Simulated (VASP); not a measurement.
# MgAl3 (I4/mmm) in VASP: further runs, part 2 of 2

VASP 6.6.1.

### 3 Single point, r2SCAN

This run uses another cell than the first one, of 16.32 Å³/atom.

File POSCAR:

```
MgAl3
1.0
   -2.0084407378      2.0084407378      4.0457894892
    2.0084407378     -2.0084407378      4.0457894892
    2.0084407378      2.0084407378     -4.0457894892
Mg Al
1 3
Direct
    0.0000000000      0.0000000000      0.0000000000
    0.5000000000      0.5000000000      0.0000000000
    0.2500000000      0.7500000000      0.5000000000
    0.7500000000      0.2500000000      0.5000000000
```

File INCAR.step1:

```
ALGO     = Normal         # electronic algorithm
EDIFF    = 1E-4           # SCF threshold, eV
ENCUT    = 520            # plane-wave cutoff, eV
GGA      = PE             # functional
ISMEAR   = 1              # smearing method
LASPH    = True           # aspherical terms in the spheres
LCHARG   = False          # write CHGCAR
LREAL    = False          # projectors in reciprocal space
LWAVE    = True           # write WAVECAR
NBANDS   = 14             # bands
NELM     = 80             # most SCF steps
PREC     = Accurate       # precision mode
SIGMA    = 0.1            # smearing width, eV
```

File INCAR.step2:

```
ALGO     = Normal         # electronic algorithm
EDIFF    = 1E-6           # SCF threshold, eV
ENCUT    = 520            # plane-wave cutoff, eV
ISIF     = 2              # what is computed and relaxed
ISMEAR   = 1              # smearing method
ISTART   = 1            
LASPH    = True           # aspherical terms in the spheres
LCHARG   = False          # write CHGCAR
LMIXTAU  = True         
LREAL    = False          # projectors in reciprocal space
LWAVE    = False          # write WAVECAR
METAGGA  = R2SCAN         # meta-GGA
NBANDS   = 14             # bands
NELM     = 80             # most SCF steps
PREC     = Accurate       # precision mode
SIGMA    = 0.1            # smearing width, eV
```

File KPOINTS:

```
k-points
0
Gamma
  8 8 8
```

Potentials or basis: VASP PAW PBE potentials, release 64 (Mg, Al).

Launch:

```
cat potpaw_PBE.64/Mg/POTCAR potpaw_PBE.64/Al/POTCAR > POTCAR
cp INCAR.step1 INCAR
mpirun -np 1 vasp_std > vasp.out
cp INCAR.step2 INCAR
mpirun -np 1 vasp_std > vasp.out
```

OUTCAR:

```text
EDIFF = 1E-6
   ENCUT = 520
   ISIF = 2
   ISMEAR = 1
   ISTART = 1
   LASPH = True
   LREAL = False
   METAGGA = R2SCAN
   NELM = 80
   PREC = Accurate

 ion  position               nearest neighbor table
   1  0.000  0.000  0.000-   2 2.84   2 2.84   2 2.84   2 2.84   4 2.85   3 2.85   4 2.85   3 2.85
                             4 2.85   4 2.85   3 2.85   3 2.85
   2  0.500  0.500  0.000-   1 2.84   1 2.84   1 2.84   1 2.84   4 2.85   3 2.85   4 2.85   4 2.85
                             3 2.85   3 2.85   4 2.85   3 2.85
[... 615 lines left out ...]
  --------------------------------------------------------------------------------------
  -------------------------------------------------------------------------------------
  Total        2.0826265      2.0826265      1.6307512      0.0000000     -0.0000000      0.0000000
  in kB       51.1140939     51.1140939     40.0236757      0.0000000     -0.0000000      0.0000000
  external PRESSURE =      47.4172878 kB  Pullay stress =       0.0000000 kB

 VOLUME and BASIS-vectors are now :
 -----------------------------------------------------------------------------
  energy-cutoff  :      520.00
  volume of cell :       65.28
      direct lattice vectors                 reciprocal lattice vectors
    -2.008440738  2.008440738  4.045789489     0.000000000  0.248949342  0.123585273
     2.008440738 -2.008440738  4.045789489     0.248949342  0.000000000  0.123585273
     2.008440738  2.008440738 -4.045789489     0.248949342  0.248949342  0.000000000

 POSITION                                       TOTAL-FORCE (eV/Angst)
 -----------------------------------------------------------------------------------
      0.00000      0.00000      0.00000        -0.000000      0.000000      0.000000
      0.00000      0.00000      4.04579        -0.000000      0.000000      0.000000
      2.00844      0.00000      2.02289         0.000000     -0.000000      0.000000
      0.00000      2.00844      2.02289        -0.000000     -0.000000     -0.000000
 -----------------------------------------------------------------------------------
    total drift:                                0.000000     -0.000000     -0.000000

  FREE ENERGIE OF THE ION-ELECTRON SYSTEM (eV)
  ---------------------------------------------------
  free  energy   TOTEN  =       -24.2586037324 eV

  energy  without entropy=      -24.2591990613  energy(sigma->0) =      -24.25880218
```

Run time: 92 s. Hardware: 1 thread of Intel Xeon 6975P-C (Granite Rapids), shared host; peak memory 0.28 GiB.

What came out:

```
Free energy            : -24.2586 eV
Pressure               : 4.7 GPa
Band gap on the k mesh : zero (an odd number of electrons rules out a gap without spin polarisation)
```

Levels at points of the mesh, in eV from the Fermi level:
| k point | band 3 | band 4 | band 5 | band 6 | band 7 | band 8 |
| --- | --- | --- | --- | --- | --- | --- |
| (0.00, 0.00, 0.00) | -1.17 | -0.74 | -0.74 | 0.17 | 0.17 | 0.39 |
| (0.50, 0.00, 0.00) | -3.60 | -3.56 | -0.13 | 0.64 | 1.81 | 2.47 |
| (0.50, 0.50, 0.00) | -4.62 | -4.38 | -4.21 | -2.81 | 1.53 | 2.29 |
| (0.50, 0.50, 0.50) | -2.48 | -2.48 | -1.34 | -0.31 | 5.88 | 5.88 |

Caveat: the cell stands under pressure; the PAW data sets were made with another functional, which shifts forces and pressure a little.

### 4 Single point, r2SCAN

This run uses another cell than the first one, of 16.78 Å³/atom.

File POSCAR:

```
MgAl3
1.0
   -2.0271249803      2.0271249803      4.0834269016
    2.0271249803     -2.0271249803      4.0834269016
    2.0271249803      2.0271249803     -4.0834269016
Mg Al
1 3
Direct
    0.0000000000      0.0000000000      0.0000000000
    0.5000000000      0.5000000000      0.0000000000
    0.2500000000      0.7500000000      0.5000000000
    0.7500000000      0.2500000000      0.5000000000
```

File INCAR.step1:

```
ALGO = Normal
EDIFF = 1E-4
ENCUT = 520
GGA = PE
ISMEAR = 1
LASPH = T
LCHARG = F
LREAL = F
LWAVE = T
NBANDS = 14
NELM = 80
PREC = Accurate
SIGMA = 0.1
```

File INCAR.step2:

```
ALGO = Normal
EDIFF = 1E-7
ENCUT = 520
ISIF = 2
ISMEAR = 1
ISTART = 1
LASPH = T
LCHARG = F
LMIXTAU = T
LREAL = F
LWAVE = F
METAGGA = R2SCAN
NBANDS = 14
NELM = 80
PREC = Accurate
SIGMA = 0.1
```

KPOINTS is that of step 3.

Launch:

```
cat potpaw_PBE.64/Mg/POTCAR potpaw_PBE.64/Al/POTCAR > POTCAR
cp INCAR.step1 INCAR
mpirun -np 1 vasp_std > vasp.out
cp INCAR.step2 INCAR
mpirun -np 1 vasp_std > vasp.out
```

Run time: 2.2 min. Hardware: 1 thread of Intel Xeon 6975P-C (Granite Rapids), shared host; peak memory 0.28 GiB.

Results (log left out):

```yaml
Free_energy: -24.2982 eV
Pressure: 2.3 GPa
Band_gap_on_the_k_mesh: zero (an odd number of electrons rules out a gap without spin polarisation)
```

Stress tensor (GPa, compression positive):
```
2.60 0.00 0.00
0.00 2.60 0.00
0.00 0.00 1.57
```

Levels at points of the mesh, in eV from the Fermi level:
| k point | band 2 | band 3 | band 4 | band 5 | band 6 | band 7 | band 8 | band 9 |
| --- | --- | --- | --- | --- | --- | --- | --- | --- |
| (0.00, 0.00, 0.00) | -2.60 | -1.19 | -0.72 | -0.72 | 0.17 | 0.17 | 0.42 | 0.93 |
| (0.50, 0.00, 0.00) | -7.85 | -3.53 | -3.52 | -0.12 | 0.63 | 1.75 | 2.41 | 4.42 |
| (0.50, 0.50, 0.00) | -6.40 | -4.52 | -4.36 | -4.13 | -2.79 | 1.51 | 2.26 | 3.44 |
| (0.50, 0.50, 0.50) | -8.37 | -2.44 | -2.44 | -1.36 | -0.29 | 5.85 | 5.85 | 6.02 |

Caveat: the PAW data sets were made with another functional, which shifts forces and pressure a little.

### 5 Single point, r2SCAN

This run uses another cell than the first one, of 17.24 Å³/atom.

File POSCAR:

```
MgAl3
1.0
   -2.0454710000      2.0454710000      4.1203830000
    2.0454710000     -2.0454710000      4.1203830000
    2.0454710000      2.0454710000     -4.1203830000
Mg Al
1 3
Direct
    0.0000000000      0.0000000000      0.0000000000
    0.5000000000      0.5000000000      0.0000000000
    0.2500000000      0.7500000000      0.5000000000
    0.7500000000      0.2500000000      0.5000000000
```

File INCAR.step1:

```
ALGO = Normal
EDIFF = 1E-4
ENCUT = 520
GGA = PE
ISMEAR = 1
LASPH = True
LCHARG = False
LREAL = False
LWAVE = True
NBANDS = 14
NELM = 60
PREC = Accurate
SIGMA = 0.1
```

File INCAR.step2:

```
ALGO = Normal
EDIFF = 1E-6
ENCUT = 520
ISIF = 2
ISMEAR = 1
ISTART = 1
LASPH = True
LCHARG = True
LELF = True
LMIXTAU = True
LREAL = False
LVHAR = True
LWAVE = False
METAGGA = R2SCAN
NBANDS = 14
NELM = 60
PREC = Accurate
SIGMA = 0.1
```

KPOINTS is that of step 4.

Potentials or basis: VASP PAW PBE potentials, release 64 (Mg, Al).

Launch:

```
cat potpaw_PBE.64/Mg/POTCAR potpaw_PBE.64/Al/POTCAR > POTCAR
cp INCAR.step1 INCAR
mpirun -np 1 vasp_std > vasp.out
cp INCAR.step2 INCAR
mpirun -np 1 vasp_std > vasp.out
```

OUTCAR:

```text
EDIFF = 1E-6
   ENCUT = 520
   ISIF = 2
   ISMEAR = 1
   ISTART = 1
   LASPH = True
   LREAL = False
   METAGGA = R2SCAN
   NELM = 60
   PREC = Accurate

 ion  position               nearest neighbor table
   1  0.000  0.000  0.000-   2 2.89   2 2.89   2 2.89   2 2.89   4 2.90   3 2.90   4 2.90   3 2.90
                             4 2.90   4 2.90   3 2.90   3 2.90
   2  0.500  0.500  0.000-   1 2.89   1 2.89   1 2.89   1 2.89   4 2.90   3 2.90   4 2.90   4 2.90
                             3 2.90   3 2.90   4 2.90   3 2.90
[... 615 lines left out ...]
  --------------------------------------------------------------------------------------
  -------------------------------------------------------------------------------------
  Total        0.1792904      0.1792904     -0.2307696      0.0000000      0.0000000      0.0000000
  in kB        4.1656560      4.1656560     -5.3617312      0.0000000      0.0000000      0.0000000
  external PRESSURE =       0.9898603 kB  Pullay stress =       0.0000000 kB

 VOLUME and BASIS-vectors are now :
 -----------------------------------------------------------------------------
  energy-cutoff  :      520.00
  volume of cell :       68.96
      direct lattice vectors                 reciprocal lattice vectors
    -2.045471000  2.045471000  4.120383000     0.000000000  0.244442478  0.121347943
     2.045471000 -2.045471000  4.120383000     0.244442478  0.000000000  0.121347943
     2.045471000  2.045471000 -4.120383000     0.244442478  0.244442478  0.000000000

 POSITION                                       TOTAL-FORCE (eV/Angst)
 -----------------------------------------------------------------------------------
      0.00000      0.00000      0.00000         0.000000      0.000000      0.000000
      0.00000      0.00000      4.12038         0.000000      0.000000      0.000000
      2.04547      0.00000      2.06019        -0.000000     -0.000000     -0.000000
      0.00000      2.04547      2.06019        -0.000000      0.000000      0.000000
 -----------------------------------------------------------------------------------
    total drift:                                0.000000     -0.000000     -0.000000

  FREE ENERGIE OF THE ION-ELECTRON SYSTEM (eV)
  ---------------------------------------------------
  free  energy   TOTEN  =       -24.3112614894 eV

  energy  without entropy=      -24.3114086906  energy(sigma->0) =      -24.31131056
```

OUTCAR.step1:

```text
EDIFF = 1E-4
   ENCUT = 520
   GGA = PE
   ISMEAR = 1
[... 642 lines left out ...]
      0.00000      0.00000      0.00000         0.000000     -0.000000      0.000000
      0.00000      0.00000      4.12038         0.000000     -0.000000      0.000000
      2.04547      0.00000      2.06019        -0.000000      0.000000     -0.000000
      0.00000      2.04547      2.06019         0.000000      0.000000     -0.000000
 -----------------------------------------------------------------------------------
    total drift:                                0.000000      0.000000     -0.000000

  FREE ENERGIE OF THE ION-ELECTRON SYSTEM (eV)
  ---------------------------------------------------
  free  energy   TOTEN  =       -12.7238429888 eV

  energy  without entropy=      -12.7243206016  energy(sigma->0) =      -12.72400219
```

Wall time 1.7 min (1 thread of Intel Xeon 6975P-C (Granite Rapids), shared host); peak memory 0.28 GiB.

What came out:

| Quantity | Value |
| --- | --- |
| Free energy | -24.3113 eV |
| Pressure | 0.1 GPa |
| Band gap on the k mesh | zero (an odd number of electrons rules out a gap without spin polarisation) |

Stress tensor (GPa, compression positive):
```
 0.42  0.00  0.00
 0.00  0.42  0.00
 0.00  0.00 -0.54
```

Caveat: the PAW data sets were made with another functional, which shifts forces and pressure a little.

### 6 Overview

| cell | gap on the mesh (eV) | pressure (GPa) |
| --- | --- | --- |
| a = 4.896 Å, angles 132.1, 132.1, 70.1°, 4 atoms | none | 7.6 |
| a = 4.943 Å, angles 132.1, 132.1, 70.1°, 4 atoms | none | 4.7 |
| a = 4.989 Å, angles 132.1, 132.1, 70.1°, 4 atoms | none | 2.3 |
| a = 5.034 Å, angles 132.1, 132.1, 70.1°, 4 atoms | none | 0.1 |

Alike in all rows: task single point; level r2SCAN; potentials or basis VASP PAW PBE potentials, release 64 (Mg, Al); no spin polarisation; k mesh 8 × 8 × 8; cutoff (eV) 520; smearing methfessel-paxton 0.1 eV.

Caveats: the PAW data sets were made with another functional, which shifts forces and pressure a little; the cell stands under pressure (at least some runs).

Absolute energies hang on the potentials; compare differences alone.
